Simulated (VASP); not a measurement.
# TaTi (Cmmm) in VASP: single point with r2SCAN

Aim: the single point of TaTi with r2SCAN.

Everything below comes from runs of VASP 6.6.1. Logs are shortened: lines on timing, memory, paths and dates and some standing lists are left out, and cuts for length are marked.

## (1) The cell of the first run

It takes space group Cmmm (No. 65, orthorhombic). The conventional cell has a = 3.275 Å, b = 4.636 Å, c = 4.663 Å, α = 90.00°, β = 90.00°, γ = 90.00°. Ti (site symmetry mmm) has 6 Ti at 2.84 to 3.28 Å and 8 Ta at 2.85 to 3.29 Å within 3.7 Å. Within 3.7 Å of Ta (site symmetry mmm) lie 6 Ta at 2.84 to 3.28 Å and 8 Ti at 2.85 to 3.29 Å.

## (2) Single point, r2SCAN

File POSCAR:

```
TaTi
1.0
    1.6375497419     -2.3177758172      0.0000000000
    1.6375497419      2.3177758172      0.0000000000
    0.0000000000      0.0000000000      4.6626921256
Ti Ta
1 1
Direct
    0.5000000000      0.5000000000      0.5000000000
    0.0000000000      0.0000000000      0.0000000000
```

File INCAR.step1:

```
  ALGO = Normal
  EDIFF = 1E-4
  ENCUT = 520
  GGA = PE
  ISMEAR = 0
  LASPH = True
  LCHARG = False
  LREAL = False
  LWAVE = True
  NBANDS = 18
  NELM = 100
  PREC = Accurate
  SIGMA = 0.1
```

File INCAR.step2:

```
  ALGO = Normal
  EDIFF = 1E-6
  ENCUT = 520
  ISIF = 2
  ISMEAR = 0
  ISTART = 1
  LASPH = True
  LCHARG = False
  LMIXTAU = True
  LREAL = False
  LWAVE = False
  METAGGA = R2SCAN
  NBANDS = 18
  NELM = 100
  PREC = Accurate
  SIGMA = 0.1
```

File KPOINTS:

```
k-points
0
Gamma
  16 16 10
```

Potentials or basis: VASP PAW PBE potentials, release 64 (Ti_sv, Ta_pv).

On the command line:

```bash
> cat potpaw_PBE.64/Ti_sv/POTCAR potpaw_PBE.64/Ta_pv/POTCAR > POTCAR
> cp INCAR.step1 INCAR
> mpirun -np 1 vasp_std > vasp.out
> cp INCAR.step2 INCAR
> mpirun -np 1 vasp_std > vasp.out
```

OUTCAR:

```text
EDIFF = 1E-6
   ENCUT = 520
   ISIF = 2
   ISMEAR = 0
   ISTART = 1
   LASPH = True
   LREAL = False
   METAGGA = R2SCAN
   NELM = 100
   PREC = Accurate

 ion  position               nearest neighbor table
   1  0.500  0.500  0.500-   2 2.85   2 2.85   2 2.85   2 2.85
   2  0.000  0.000  0.000-   1 2.85   1 2.85   1 2.85   1 2.85

  LATTYP: Found a base centered orthorhombic cell.
 ALAT       =     3.2750994838
 B/A-ratio  =     1.4153926186
 C/A-ratio  =     1.4236795397

  Lattice vectors:

 A1 = (   1.6375497419,  -2.3177758172,   0.0000000000)
 A2 = (   1.6375497419,   2.3177758172,   0.0000000000)
 A3 = (   0.0000000000,   0.0000000000,   4.6626921256)

Analysis of symmetry for initial positions (statically):
=====================================================================
 Subroutine PRICEL returns:
 Original cell was already a primitive cell.

 Routine SETGRP: Setting up the symmetry group for a
 base centered orthorhombic supercell.

 Subroutine GETGRP returns: Found  8 space group operations
 (whereof  8 operations were pure point group operations)
 out of a pool of  8 trial point group operations.

The static configuration has the point symmetry D_2h.

Analysis of symmetry for dynamics (positions and initial velocities):
=====================================================================
 Subroutine PRICEL returns:
 Original cell was already a primitive cell.

 Routine SETGRP: Setting up the symmetry group for a
 base centered orthorhombic supercell.

 Subroutine GETGRP returns: Found  8 space group operations
 (whereof  8 operations were pure point group operations)
 out of a pool of  8 trial point group operations.

The dynamic configuration has the point symmetry D_2h.

 Subroutine INISYM returns: Found  8 space group operations
 (whereof  8 operations are pure point group operations),
 and found     1 'primitive' translations

----------------------------------------------------------------------------------------

                                     Primitive cell

  volume of cell :      35.3942

  direct lattice vectors                    reciprocal lattice vectors
     1.637549742 -2.317775817  0.000000000     0.305334236 -0.215724056  0.000000000
     1.637549742  2.317775817  0.000000000     0.305334236  0.215724056  0.000000000
     0.000000000  0.000000000  4.662692126     0.000000000  0.000000000  0.214468374

  length of vectors
     2.837896033  2.837896033  4.662692126     0.373852731  0.373852731  0.214468374

  position of ions in fractional coordinates (direct lattice)
     0.500000000  0.500000000  0.500000000
     0.000000000  0.000000000  0.000000000

  ion indices of the primitive-cell ions
   primitive index   ion index
                 1           1
                 2           2

----------------------------------------------------------------------------------------

 KPOINTS: k-points

Automatic generation of k-mesh.
 Grid dimensions read from file:
 generate k-points for:   16   16   10

 Generating k-lattice:

  Cartesian coordinates                     Fractional coordinates (reciprocal lattice)
     0.019083390 -0.013482753  0.000000000     0.062500000  0.000000000  0.000000000
     0.019083390  0.013482753  0.000000000     0.000000000  0.062500000  0.000000000
     0.000000000  0.000000000  0.021446837     0.000000000  0.000000000  0.100000000

  Length of vectors
     0.023365796  0.023365796  0.021446837

  Shift w.r.t. Gamma in fractional coordinates (k-lattice)
     0.000000000  0.000000000  0.000000000

 Subroutine IBZKPT returns following result:
 ===========================================

 Found    438 irreducible k-points:

 Following reciprocal coordinates:
            Coordinates               Weight
  0.000000  0.000000  0.000000      1.000000
  0.062500  0.000000  0.000000      4.000000
  0.125000  0.000000  0.000000      4.000000
  0.187500  0.000000  0.000000      4.000000
  0.250000  0.000000  0.000000      4.000000
  0.312500  0.000000  0.000000      4.000000
[... 16 lines left out ...]
 -0.125000  0.062500  0.000000      4.000000
 -0.062500  0.062500  0.000000      2.000000
 [... further k-points ...]
   k-points           NKPTS =    438   k-points in BZ     NKDIM =    438   number of bands    NBANDS=     18
   number of dos      NEDOS =    301   number of ions     NIONS =      2
   total plane-waves  NPLWV =  20736
   dimension x,y,z NGX =    24 NGY =   24 NGZ =   36
   dimension x,y,z NGXF=    48 NGYF=   48 NGZF=   72
   ions per type =               1   1
   NGX,Y,Z   is equivalent  to a cutoff of  14.06, 14.06, 12.84 a.u.
   NGXF,Y,Z  is equivalent  to a cutoff of  28.12, 28.12, 25.67 a.u.
 SYSTEM =  unknown system
   PREC   = accura    normal or accurate (medium, high low for compatibility)
   ISTART =      1    job   : 0-new  1-cont  2-samecut
   ICHARG =      0    charge: 1-file 2-atom 10-const
   ISPIN  =      1    spin polarized calculation?
   LNONCOLLINEAR =      F non collinear calculations
   LSORBIT =      F    spin-orbit coupling
   LASPH  =      T    aspherical Exc in radial PAW
   ENCUT  =  520.0 eV  38.22 Ry    6.18 a.u.   5.28  5.28  8.67*2*pi/ulx,y,z
   NELM   =    100;   NELMIN=  2; NELMDL=  0     # of ELM steps
   EDIFF  = 0.1E-05   stopping-criterion for ELM
   LREAL  =      F    real-space projection
   EDIFFG = 0.1E-04   stopping-criterion for IOM
   NSW    =      0    number of steps for IOM
   IBRION =     -1    ionic relax: 0-MD 1-quasi-New 2-CG
   NFREE  =      0    steps in history (QN), initial steepest desc. (CG)
   ISIF   =      2    stress and relaxation
   ISYM   =      2    0-nonsym 1-usesym 2-fastsym
   POTIM  = 0.5000    time-step for ionic-motion
   TEBEG  =    0.0;   TEEND  =   0.0 temperature during run
   PSTRESS=    0.0 pullay stress
   NELECT =      23.0000    total number of electrons
   NUPDOWN=      -1.0000    fix difference up-down
   EMIN   =  10.00;   EMAX   =-10.00  energy-range for DOS
   EFERMI =   0.00;   METHOD = LEGACY
   ISMEAR =     0;   SIGMA  =   0.10  broadening in eV -4-tet -1-fermi 0-gaus
   EFERMI_NEDOS =   21; number of points for ismear=-14 and -15
   IALGO  =     38    algorithm
   IMIX   =      4    mixing-type and parameters
     AMIX     =   0.40;   BMIX     =  1.00
     AMIX_MAG =   1.60;   BMIX_MAG =  1.00
  volume/ion in A,a.u.               =      17.70       119.43
  Fermi-wavevector in a.u.,A,eV,Ry     =   1.417990  2.679613 27.357182  2.010696
  Thomas-Fermi vector in A             =   2.539163
   LORBIT       =      0    0 simple, 1 ext, 2 COOP (PROOUT), +10 PAW based schemes
   METAGGA = R2SCAN    functional components
   LHFCALC =     F    Hartree Fock is set to
   AEXX    =    0.0000 exact exchange contribution
   IVDW    =     0    specifies the selected vdW correction
   LEPSILON=     F    determine dielectric tensor
   LRPA    =     F    only Hartree local field effects (RPA)
 non-spin polarized calculation
 Gauss-broadening in eV      SIGMA  =   0.10
  energy-cutoff  :      520.00
  volume of cell :       35.39
 maximum number of plane-waves:       966
 NGX is ok and might be reduce to    24
   NGX = 11   NGY = 11   NGZ = 17

 number of electron      23.0000000 magnetization

 Free energy of the ion-electron system (eV)
  ---------------------------------------------------
  ext. energy  EPLUGINS =         0.00000000
  ---------------------------------------------------
  free energy    TOTEN  =       -61.39135772 eV

  energy without entropy =      -61.37407042  energy(sigma->0) =      -61.38271407

 E-fermi :   6.6841     XC(G=0): -13.1074

 val. band max:        6.6841066025   @ k =   0.2500   0.2500   0.4000
 cond. band min:       6.6855298273   @ k =  -0.1250   0.1250   0.0000
 fundamental gap:      0.0014232248
 Fermi energy:         6.6841149587

 k-point     1 :       0.0000    0.0000    0.0000
  band No.  band energies     occupation
      1     -52.1561      2.00000
      2     -28.4170      2.00000
      3     -27.7680      2.00000
      4     -27.5089      2.00000
      5     -27.1420      2.00000
      6     -27.1102      2.00000
[... 10 lines left out ...]
     17      10.9251      0.00000
     18      11.6656      0.00000

 k-point     2 :       0.0625    0.0000    0.0000
  band No.  band energies     occupation
      1     -52.1536      2.00000
      2     -28.4068      2.00000
      3     -27.7864      2.00000
      4     -27.5296      2.00000
      5     -27.1458      2.00000
      6     -27.1237      2.00000
[... 10 lines left out ...]
     17      10.8848      0.00000
     18      11.6667      0.00000

 k-point     3 :       0.1250    0.0000    0.0000
  band No.  band energies     occupation
      1     -52.1467      2.00000
      2     -28.3772      2.00000
      3     -27.8531      2.00000
      4     -27.5739      2.00000
      5     -27.1744      2.00000
      6     -27.1571      2.00000
[... 10 lines left out ...]
     17      10.8302      0.00000
     18      11.6207      0.00000

 k-point     4 :       0.1875    0.0000    0.0000
  band No.  band energies     occupation
      1     -52.1361      2.00000
      2     -28.3315      2.00000
      3     -27.9805      2.00000
      4     -27.6104      2.00000
      5     -27.2553      2.00000
      6     -27.1756      2.00000
[... 375 lines left out ...]
      4     -27.6428      2.00000
      5     -27.2381      2.00000
      6     -27.1566      2.00000
[... 10 lines left out ...]
     17      10.2746      0.00000
     18      11.8769      0.00000

 k-point    23 :      -0.1250    0.0625    0.0000
  band No.  band energies     occupation
      1     -52.1457      2.00000
      2     -28.3856      2.00000
      3     -27.8325      2.00000
      4     -27.6065      2.00000
      5     -27.1607      2.00000
      6     -27.1450      2.00000
[... 10 lines left out ...]
     17      10.3360      0.00000
     18      12.0528      0.00000

 k-point    24 :      -0.0625    0.0625    0.0000
  band No.  band energies     occupation
      1     -52.1520      2.00000
      2     -28.4061      2.00000
      3     -27.7861      2.00000
      4     -27.5550      2.00000
      5     -27.1415      2.00000
      6     -27.1190      2.00000
[... 10 lines left out ...]
     17      10.5877      0.00000
     18      11.9437      0.00000

 [... further k-points ...]

------------------------ aborting loop because EDIFF is reached ----------------------------------------

  FORCE on cell =-STRESS in cart. coord.  units (eV):
  Direction    XX          YY          ZZ          XY          YZ          ZX
  --------------------------------------------------------------------------------------
  -------------------------------------------------------------------------------------
  Total       -0.1597472     -0.3223740     -0.1237284     -0.0000000      0.0000000      0.0000000
  in kB       -7.2312114    -14.5927745     -5.6007661     -0.0000000      0.0000000      0.0000000
  external PRESSURE =      -9.1415840 kB  Pullay stress =       0.0000000 kB

 VOLUME and BASIS-vectors are now :
 -----------------------------------------------------------------------------
  energy-cutoff  :      520.00
  volume of cell :       35.39
      direct lattice vectors                 reciprocal lattice vectors
     1.637549742 -2.317775817  0.000000000     0.305334236 -0.215724056  0.000000000
     1.637549742  2.317775817  0.000000000     0.305334236  0.215724056  0.000000000
     0.000000000  0.000000000  4.662692126     0.000000000  0.000000000  0.214468374

 POSITION                                       TOTAL-FORCE (eV/Angst)
 -----------------------------------------------------------------------------------
      1.63755      0.00000      2.33135         0.000000     -0.000000      0.000000
      0.00000      0.00000      0.00000         0.000000      0.000000      0.000000
 -----------------------------------------------------------------------------------
    total drift:                                0.000000      0.000000     -0.000000

  FREE ENERGIE OF THE ION-ELECTRON SYSTEM (eV)
  ---------------------------------------------------
  free  energy   TOTEN  =       -61.3913577234 eV

  energy  without entropy=      -61.3740704242  energy(sigma->0) =      -61.38271407
```

Wall time 4.8 min (1 thread of Intel Xeon 6975P-C (Granite Rapids), shared host); peak memory 0.4 GiB.

Results:

- Free energy: -61.3914 eV
- Pressure: -0.9 GPa
- Band gap on the k mesh: zero (an odd number of electrons rules out a gap without spin polarisation)

Levels at points of the mesh, in eV from the Fermi level:
```
           k point  band 8  band 9  band 10  band 11  band 12  band 13  band 14  band 15
(0.00, 0.00, 0.00)   -7.45   -3.56    -1.02     1.01     1.02     1.07     1.14     2.92
(0.50, 0.00, 0.00)   -3.34   -1.74    -1.65    -0.80    -0.56     0.10     2.66     3.31
(0.50, 0.50, 0.00)   -3.88   -3.10    -2.79    -0.83     1.23     3.28     3.93     4.22
(0.00, 0.00, 0.50)   -6.05   -4.28    -0.52    -0.13     0.34     0.49     2.50     2.57
(0.50, 0.00, 0.50)   -3.81   -3.49    -1.17    -0.55     1.00     1.45     2.96     3.17
(0.50, 0.50, 0.50)   -3.15   -2.14    -1.63    -1.02     1.29     1.30     1.87     2.12
```

Caveat: the PAW data sets were made with another functional, which shifts forces and pressure a little; spin-orbit coupling is left out, which moves the levels of the heavy elements.
